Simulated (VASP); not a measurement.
# YPt3 (Pm-3m) in VASP: notebook

YPt3 is run at these levels: r2SCAN; tasks: single point.

All numbers are computed with VASP 6.6.1; they aren't measurements. Logs are shortened: lines on timing, memory, paths and dates and some standing lists are left out, and cuts for length are marked.

## (1) The cell of the first run

The structure is cubic, space group Pm-3m (No. 221). Conventional cell: a = 4.014 Å, b = 4.014 Å, c = 4.014 Å, α = 90.00°, β = 90.00°, γ = 90.00°. Within 3.7 Å of Y (site symmetry m-3m) lie 12 Pt at 2.84 Å. Pt (site symmetry 4/mmm) has 4 Y at 2.84 Å and 8 Pt at 2.84 Å within 3.7 Å.

## (2) Single point, r2SCAN

The input, POSCAR:

```
YPt3
1.0
    4.0141487600      0.0000000000      0.0000000000
    0.0000000000      4.0141487600      0.0000000000
    0.0000000000      0.0000000000      4.0141487600
Y Pt
1 3
Direct
    0.0000000000      0.0000000000      0.0000000000
    0.0000000000      0.5000000000      0.5000000000
    0.5000000000      0.0000000000      0.5000000000
    0.5000000000      0.5000000000      0.0000000000
```

The input, INCAR.step1:

```
PREC = Accurate ; ENCUT = 550
ISMEAR = -1 ; SIGMA = 0.1
LREAL = F ; LASPH = T
NELM = 120 ; NBANDS = 28
GGA = PE ; ALGO = Normal
EDIFF = 1E-5 ; LWAVE = T
LCHARG = F ; GGA_COMPAT = F
```

The input, INCAR.step2:

```
PREC = Accurate ; ENCUT = 550
EDIFF = 1E-6 ; ISMEAR = -1
SIGMA = 0.1 ; LREAL = F
LASPH = T ; NELM = 120
ALGO = Normal ; ISIF = 2
LWAVE = F ; LCHARG = F
METAGGA = R2SCAN ; LMIXTAU = T
NBANDS = 28 ; ISTART = 1
GGA_COMPAT = F
```

The input, KPOINTS:

```
Automatic mesh
0
Gamma
  8 8 8
```

Potentials or basis: VASP PAW PBE potentials, release 64 (Y_sv, Pt).

On the command line:

```sh
cat potpaw_PBE.64/Y_sv/POTCAR potpaw_PBE.64/Pt/POTCAR > POTCAR
cp INCAR.step1 INCAR
mpirun -np 1 vasp_std > vasp.out
cp INCAR.step2 INCAR
mpirun -np 1 vasp_std > vasp.out
```

OUTCAR:

```text
PREC = Accurate
   ENCUT = 550
   EDIFF = 1E-6
   ISMEAR = -1
   LREAL = F
   LASPH = T
   NELM = 120
   ISIF = 2
   METAGGA = R2SCAN
   ISTART = 1

 ion  position               nearest neighbor table
   1  0.000  0.000  0.000-   2 2.84   3 2.84   4 2.84   2 2.84   3 2.84   2 2.84   4 2.84   2 2.84
                             3 2.84   4 2.84   3 2.84   4 2.84
   2  0.000  0.500  0.500-   1 2.84   3 2.84   4 2.84   1 2.84   4 2.84   1 2.84   3 2.84   1 2.84
                             3 2.84   4 2.84   4 2.84   3 2.84
   3  0.500  0.000  0.500-   1 2.84   2 2.84   4 2.84   1 2.84   4 2.84   2 2.84   4 2.84   4 2.84
                             1 2.84   2 2.84   1 2.84   2 2.84
   4  0.500  0.500  0.000-   1 2.84   2 2.84   3 2.84   2 2.84   3 2.84   1 2.84   3 2.84   3 2.84
                             1 2.84   2 2.84   2 2.84   1 2.84

  LATTYP: Found a simple cubic cell.
 ALAT       =     4.0141487600

  Lattice vectors:

 A1 = (   4.0141487600,   0.0000000000,   0.0000000000)
 A2 = (   0.0000000000,   4.0141487600,   0.0000000000)
 A3 = (   0.0000000000,   0.0000000000,   4.0141487600)

Analysis of symmetry for initial positions (statically):
=====================================================================
 Subroutine PRICEL returns:
 Original cell was already a primitive cell.

 Routine SETGRP: Setting up the symmetry group for a
 simple cubic supercell.

 Subroutine GETGRP returns: Found 48 space group operations
 (whereof 48 operations were pure point group operations)
 out of a pool of 48 trial point group operations.

The static configuration has the point symmetry O_h .

Analysis of symmetry for dynamics (positions and initial velocities):
=====================================================================
 Subroutine PRICEL returns:
 Original cell was already a primitive cell.

 Routine SETGRP: Setting up the symmetry group for a
 simple cubic supercell.

 Subroutine GETGRP returns: Found 48 space group operations
 (whereof 48 operations were pure point group operations)
 out of a pool of 48 trial point group operations.

The dynamic configuration has the point symmetry O_h .

 Subroutine INISYM returns: Found 48 space group operations
 (whereof 48 operations are pure point group operations),
 and found     1 'primitive' translations

----------------------------------------------------------------------------------------

                                     Primitive cell

  volume of cell :      64.6815
[... 93 lines left out ...]
   EDIFF  = 0.1E-05   stopping-criterion for ELM
   LREAL  =      F    real-space projection
   EDIFFG = 0.1E-04   stopping-criterion for IOM
   NSW    =      0    number of steps for IOM
   IBRION =     -1    ionic relax: 0-MD 1-quasi-New 2-CG
   NFREE  =      0    steps in history (QN), initial steepest desc. (CG)
   ISIF   =      2    stress and relaxation
   ISYM   =      2    0-nonsym 1-usesym 2-fastsym
   POTIM  = 0.5000    time-step for ionic-motion
   TEBEG  =    0.0;   TEEND  =   0.0 temperature during run
   PSTRESS=    0.0 pullay stress
   NELECT =      41.0000    total number of electrons
   NUPDOWN=      -1.0000    fix difference up-down
   EMIN   =  10.00;   EMAX   =-10.00  energy-range for DOS
   EFERMI =   0.00;   METHOD = LEGACY
   ISMEAR =    -1;   SIGMA  =   0.10  broadening in eV -4-tet -1-fermi 0-gaus
   EFERMI_NEDOS =   21; number of points for ismear=-14 and -15
   IALGO  =     38    algorithm
   IMIX   =      4    mixing-type and parameters
     AMIX     =   0.40;   BMIX     =  1.00
     AMIX_MAG =   1.60;   BMIX_MAG =  1.00
  volume/ion in A,a.u.               =      16.17       109.12
  Fermi-wavevector in a.u.,A,eV,Ry     =   1.406294  2.657509 26.907719  1.977662
  Thomas-Fermi vector in A             =   2.528668
   LORBIT       =      0    0 simple, 1 ext, 2 COOP (PROOUT), +10 PAW based schemes
   METAGGA = R2SCAN    functional components
   LHFCALC =     F    Hartree Fock is set to
   AEXX    =    0.0000 exact exchange contribution
   IVDW    =     0    specifies the selected vdW correction
   LEPSILON=     F    determine dielectric tensor
   LRPA    =     F    only Hartree local field effects (RPA)
 non-spin polarized calculation
  energy-cutoff  :      550.00
  volume of cell :       64.68
 maximum number of plane-waves:      1924
 NGX is ok and might be reduce to    32
   NGX = 15   NGY = 15   NGZ = 15

 number of electron      41.0000014 magnetization

 Free energy of the ion-electron system (eV)
  ---------------------------------------------------
  ext. energy  EPLUGINS =         0.00000000
  ---------------------------------------------------
  free energy    TOTEN  =      -178.91803166 eV

  energy without entropy =     -178.83040555  energy(sigma->0) =     -178.87421860

 E-fermi :   9.2780     XC(G=0): -13.9756

 val. band max:        9.2553905465   @ k =   0.3750   0.3750   0.3750
 cond. band min:       9.2933172565   @ k =   0.5000   0.1250   0.0000
 fundamental gap:      0.0379267101
 Fermi energy:         9.2780348793

 k-point     1 :       0.0000    0.0000    0.0000
  band No.  band energies     occupation
      1     -33.5481      2.00000
      2     -13.0157      2.00000
      3     -13.0157      2.00000
      4     -13.0157      2.00000
      5       0.2277      2.00000
      6       2.8407      2.00000
[... 733 lines left out ...]
     27      16.6358      0.00000
     28      16.9599      0.00000

 [... further k-points ...]

------------------------ aborting loop because EDIFF is reached ----------------------------------------

  FORCE on cell =-STRESS in cart. coord.  units (eV):
  Direction    XX          YY          ZZ          XY          YZ          ZX
  --------------------------------------------------------------------------------------
  -------------------------------------------------------------------------------------
  Total        5.6066176      5.6066176      5.6066176      0.0000000      0.0000000     -0.0000000
  in kB      138.8772563    138.8772563    138.8772563      0.0000000      0.0000000     -0.0000000
  external PRESSURE =     138.8772563 kB  Pullay stress =       0.0000000 kB

 VOLUME and BASIS-vectors are now :
 -----------------------------------------------------------------------------
  energy-cutoff  :      550.00
  volume of cell :       64.68
      direct lattice vectors                 reciprocal lattice vectors
     4.014148760  0.000000000  0.000000000     0.249118819  0.000000000  0.000000000
     0.000000000  4.014148760  0.000000000     0.000000000  0.249118819  0.000000000
     0.000000000  0.000000000  4.014148760     0.000000000  0.000000000  0.249118819

 POSITION                                       TOTAL-FORCE (eV/Angst)
 -----------------------------------------------------------------------------------
      0.00000      0.00000      0.00000         0.000000      0.000000      0.000000
      0.00000      2.00707      2.00707         0.000000      0.000000      0.000000
      2.00707      0.00000      2.00707         0.000000      0.000000      0.000000
      2.00707      2.00707      0.00000         0.000000      0.000000      0.000000
 -----------------------------------------------------------------------------------
    total drift:                                0.000000     -0.000000     -0.000000

  FREE ENERGIE OF THE ION-ELECTRON SYSTEM (eV)
  ---------------------------------------------------
  free  energy   TOTEN  =      -178.9180316558 eV

  energy  without entropy=     -178.8304055503  energy(sigma->0) =     -178.87421860
```

OSZICAR.step1:

```text
N       E                     dE             d eps       ncg     rms          rms(c)
DAV:   1     0.250438108634E+03    0.25044E+03   -0.22075E+04  1960   0.151E+03
DAV:   2    -0.185755022868E+02   -0.26901E+03   -0.25756E+03  2148   0.335E+02
DAV:   3    -0.297176254495E+02   -0.11142E+02   -0.10918E+02  2536   0.567E+01
DAV:   4    -0.299906427916E+02   -0.27302E+00   -0.27222E+00  2464   0.783E+00
DAV:   5    -0.299970338597E+02   -0.63911E-02   -0.63906E-02  2312   0.109E+00    0.568E+01
DAV:   6    -0.286902890006E+02    0.13067E+01   -0.58831E+00  2332   0.132E+01    0.248E+01
DAV:   7    -0.285175392253E+02    0.17275E+00   -0.79093E-01  2144   0.503E+00    0.138E+01
DAV:   8    -0.284724600246E+02    0.45079E-01   -0.28482E-01  2336   0.320E+00    0.202E+00
DAV:   9    -0.284694611670E+02    0.29989E-02   -0.23566E-02  2124   0.993E-01    0.152E+00
DAV:  10    -0.284691597339E+02    0.30143E-03   -0.90239E-04  2296   0.166E-01    0.191E-01
DAV:  11    -0.284691826947E+02   -0.22961E-04   -0.25979E-04  2172   0.956E-02    0.219E-01
DAV:  12    -0.284691602977E+02    0.22397E-04   -0.56696E-05  2020   0.468E-02    0.169E-02
DAV:  13    -0.284691603547E+02   -0.56964E-07   -0.24111E-06  1144   0.105E-02
   1 F= -.28469160E+02 E0= -.28423271E+02  d E =-.917794E-01
```

Run time: 67 s. Hardware: 1 thread of Intel Xeon 6975P-C (Granite Rapids), shared host; peak memory 0.24 GiB.

Results:

- Free energy: -178.9180 eV
- Pressure: 13.9 GPa
- Band gap on the k mesh: zero (an odd number of electrons rules out a gap without spin polarisation)

Caveat: the cell stands under pressure; the PAW data sets were made with another functional, which shifts forces and pressure a little; spin-orbit coupling is left out, which moves the levels of the heavy elements.

## (3) Single point, r2SCAN

This run uses another cell than the first one, of 16.51 Å³/atom.

The input, POSCAR:

```
YPt3
1.0
    4.0424183400      0.0000000000      0.0000000000
    0.0000000000      4.0424183400      0.0000000000
    0.0000000000      0.0000000000      4.0424183400
Y Pt
1 3
Direct
    0.0000000000      0.0000000000      0.0000000000
    0.0000000000      0.5000000000      0.5000000000
    0.5000000000      0.0000000000      0.5000000000
    0.5000000000      0.5000000000      0.0000000000
```

The input, INCAR.step1:

```
SYSTEM = YPt3
PREC = Accurate
ENCUT = 550
ISMEAR = -1
SIGMA = 0.1
LREAL = .False.
LASPH = .True.
NELM = 120
NBANDS = 28
GGA = PE
ALGO = Normal
EDIFF = 1E-5
LWAVE = .True.
LCHARG = .False.
GGA_COMPAT = .False.
```

The input, INCAR.step2:

```
SYSTEM = YPt3
PREC = Accurate
ENCUT = 550
EDIFF = 1E-6
ISMEAR = -1
SIGMA = 0.1
LREAL = .False.
LASPH = .True.
NELM = 120
ALGO = Normal
ISIF = 2
LWAVE = .False.
LCHARG = .True.
METAGGA = R2SCAN
LMIXTAU = .True.
LELF = .True.
LVHAR = .True.
NBANDS = 28
ISTART = 1
GGA_COMPAT = .False.
```

The input, KPOINTS:

```
Automatic mesh
0
Gamma
  8 8 8
  0 0 0
```

Potentials or basis: VASP PAW PBE potentials, release 64 (Y_sv, Pt).

On the command line:

```sh
cat potpaw_PBE.64/Y_sv/POTCAR potpaw_PBE.64/Pt/POTCAR > POTCAR
cp INCAR.step1 INCAR
mpirun -np 1 vasp_std > vasp.out
cp INCAR.step2 INCAR
mpirun -np 1 vasp_std > vasp.out
```

OUTCAR:

```text
SYSTEM = YPt3
   PREC = Accurate
   ENCUT = 550
   EDIFF = 1E-6
   ISMEAR = -1
   LREAL = .False.
   LASPH = .True.
   NELM = 120
   ISIF = 2
   METAGGA = R2SCAN
   ISTART = 1

 ion  position               nearest neighbor table
   1  0.000  0.000  0.000-   2 2.86   3 2.86   4 2.86   2 2.86   3 2.86   2 2.86   4 2.86   2 2.86
                             3 2.86   4 2.86   3 2.86   4 2.86
   2  0.000  0.500  0.500-   1 2.86   3 2.86   4 2.86   1 2.86   4 2.86   1 2.86   3 2.86   1 2.86
                             3 2.86   4 2.86   4 2.86   3 2.86
   3  0.500  0.000  0.500-   1 2.86   2 2.86   4 2.86   1 2.86   4 2.86   2 2.86   4 2.86   4 2.86
                             1 2.86   2 2.86   1 2.86   2 2.86
   4  0.500  0.500  0.000-   1 2.86   2 2.86   3 2.86   2 2.86   3 2.86   1 2.86   3 2.86   3 2.86
                             1 2.86   2 2.86   2 2.86   1 2.86

  LATTYP: Found a simple cubic cell.
 ALAT       =     4.0424183400

  Lattice vectors:

 A1 = (   4.0424183400,   0.0000000000,   0.0000000000)
 A2 = (   0.0000000000,   4.0424183400,   0.0000000000)
 A3 = (   0.0000000000,   0.0000000000,   4.0424183400)

Analysis of symmetry for initial positions (statically):
[... 177 lines left out ...]
 E-fermi :   8.9708     XC(G=0): -13.8363

 val. band max:        8.9425833163   @ k =   0.5000   0.5000   0.2500
 cond. band min:       8.9796488428   @ k =   0.5000   0.1250   0.0000
 fundamental gap:      0.0370655266
 Fermi energy:         8.9707677504

 k-point     1 :       0.0000    0.0000    0.0000
  band No.  band energies     occupation
      1     -33.9086      2.00000
      2     -13.3600      2.00000
      3     -13.3600      2.00000
      4     -13.3600      2.00000
      5       0.0900      2.00000
      6       2.7221      2.00000
[... 733 lines left out ...]
     27      16.2206      0.00000
     28      16.5001      0.00000

 [... further k-points ...]

------------------------ aborting loop because EDIFF is reached ----------------------------------------

  FORCE on cell =-STRESS in cart. coord.  units (eV):
  Direction    XX          YY          ZZ          XY          YZ          ZX
  --------------------------------------------------------------------------------------
  -------------------------------------------------------------------------------------
  Total        3.6374828      3.6374828      3.6374828     -0.0000000      0.0000000     -0.0000000
  in kB       88.2242078     88.2242078     88.2242078     -0.0000000      0.0000000     -0.0000000
  external PRESSURE =      88.2242078 kB  Pullay stress =       0.0000000 kB

 VOLUME and BASIS-vectors are now :
 -----------------------------------------------------------------------------
  energy-cutoff  :      550.00
  volume of cell :       66.06
      direct lattice vectors                 reciprocal lattice vectors
     4.042418340  0.000000000  0.000000000     0.247376673  0.000000000  0.000000000
     0.000000000  4.042418340  0.000000000     0.000000000  0.247376673  0.000000000
     0.000000000  0.000000000  4.042418340     0.000000000  0.000000000  0.247376673

 POSITION                                       TOTAL-FORCE (eV/Angst)
 -----------------------------------------------------------------------------------
      0.00000      0.00000      0.00000         0.000000      0.000000      0.000000
      0.00000      2.02121      2.02121         0.000000      0.000000      0.000000
      2.02121      0.00000      2.02121         0.000000      0.000000      0.000000
      2.02121      2.02121      0.00000         0.000000      0.000000      0.000000
 -----------------------------------------------------------------------------------
    total drift:                                0.000000     -0.000000     -0.000000

  FREE ENERGIE OF THE ION-ELECTRON SYSTEM (eV)
  ---------------------------------------------------
  free  energy   TOTEN  =      -179.0156074268 eV

  energy  without entropy=     -178.9267603217  energy(sigma->0) =     -178.97118387
```

OUTCAR.step1:

```text
SYSTEM = YPt3
   PREC = Accurate
   ENCUT = 550
   ISMEAR = -1
   LREAL = .False.
   LASPH = .True.
   NELM = 120
[... 975 lines left out ...]
      0.00000      2.02121      2.02121         0.000000      0.000000      0.000000
      2.02121      0.00000      2.02121         0.000000      0.000000      0.000000
      2.02121      2.02121      0.00000         0.000000      0.000000      0.000000
 -----------------------------------------------------------------------------------
    total drift:                                0.000000     -0.000000     -0.000000

  FREE ENERGIE OF THE ION-ELECTRON SYSTEM (eV)
  ---------------------------------------------------
  free  energy   TOTEN  =       -28.5900461493 eV

  energy  without entropy=      -28.4968467863  energy(sigma->0) =      -28.54344647
```

OSZICAR.step1:

```text
N       E                     dE             d eps       ncg     rms          rms(c)
DAV:   1     0.247474484260E+03    0.24747E+03   -0.21807E+04  1960   0.149E+03
DAV:   2    -0.189862920252E+02   -0.26646E+03   -0.25521E+03  2128   0.334E+02
DAV:   3    -0.298577084910E+02   -0.10871E+02   -0.10683E+02  2616   0.557E+01
DAV:   4    -0.300952785432E+02   -0.23757E+00   -0.23688E+00  2472   0.728E+00
DAV:   5    -0.300998652757E+02   -0.45867E-02   -0.45865E-02  2376   0.915E-01    0.544E+01
DAV:   6    -0.288158557469E+02    0.12840E+01   -0.59583E+00  2316   0.131E+01    0.237E+01
DAV:   7    -0.286422627615E+02    0.17359E+00   -0.85277E-01  2156   0.513E+00    0.137E+01
DAV:   8    -0.285936404356E+02    0.48622E-01   -0.30126E-01  2320   0.328E+00    0.203E+00
DAV:   9    -0.285903419278E+02    0.32985E-02   -0.24305E-02  2124   0.996E-01    0.148E+00
DAV:  10    -0.285900448609E+02    0.29707E-03   -0.87755E-04  2336   0.161E-01    0.181E-01
DAV:  11    -0.285900669992E+02   -0.22138E-04   -0.25889E-04  2156   0.950E-02    0.197E-01
DAV:  12    -0.285900460839E+02    0.20915E-04   -0.53394E-05  2000   0.453E-02    0.162E-02
DAV:  13    -0.285900461493E+02   -0.65436E-07   -0.23001E-06  1108   0.102E-02
   1 F= -.28590046E+02 E0= -.28543446E+02  d E =-.931994E-01
```

Run time: 67 s. Hardware: 1 thread of Intel Xeon 6975P-C (Granite Rapids), shared host; peak memory 0.23 GiB.

Results:

| Quantity | Value |
| --- | --- |
| Free energy | -179.0156 eV |
| Pressure | 8.8 GPa |
| Band gap on the k mesh | zero (an odd number of electrons rules out a gap without spin polarisation) |

Caveat: the cell stands under pressure; the PAW data sets were made with another functional, which shifts forces and pressure a little; spin-orbit coupling is left out, which moves the levels of the heavy elements.
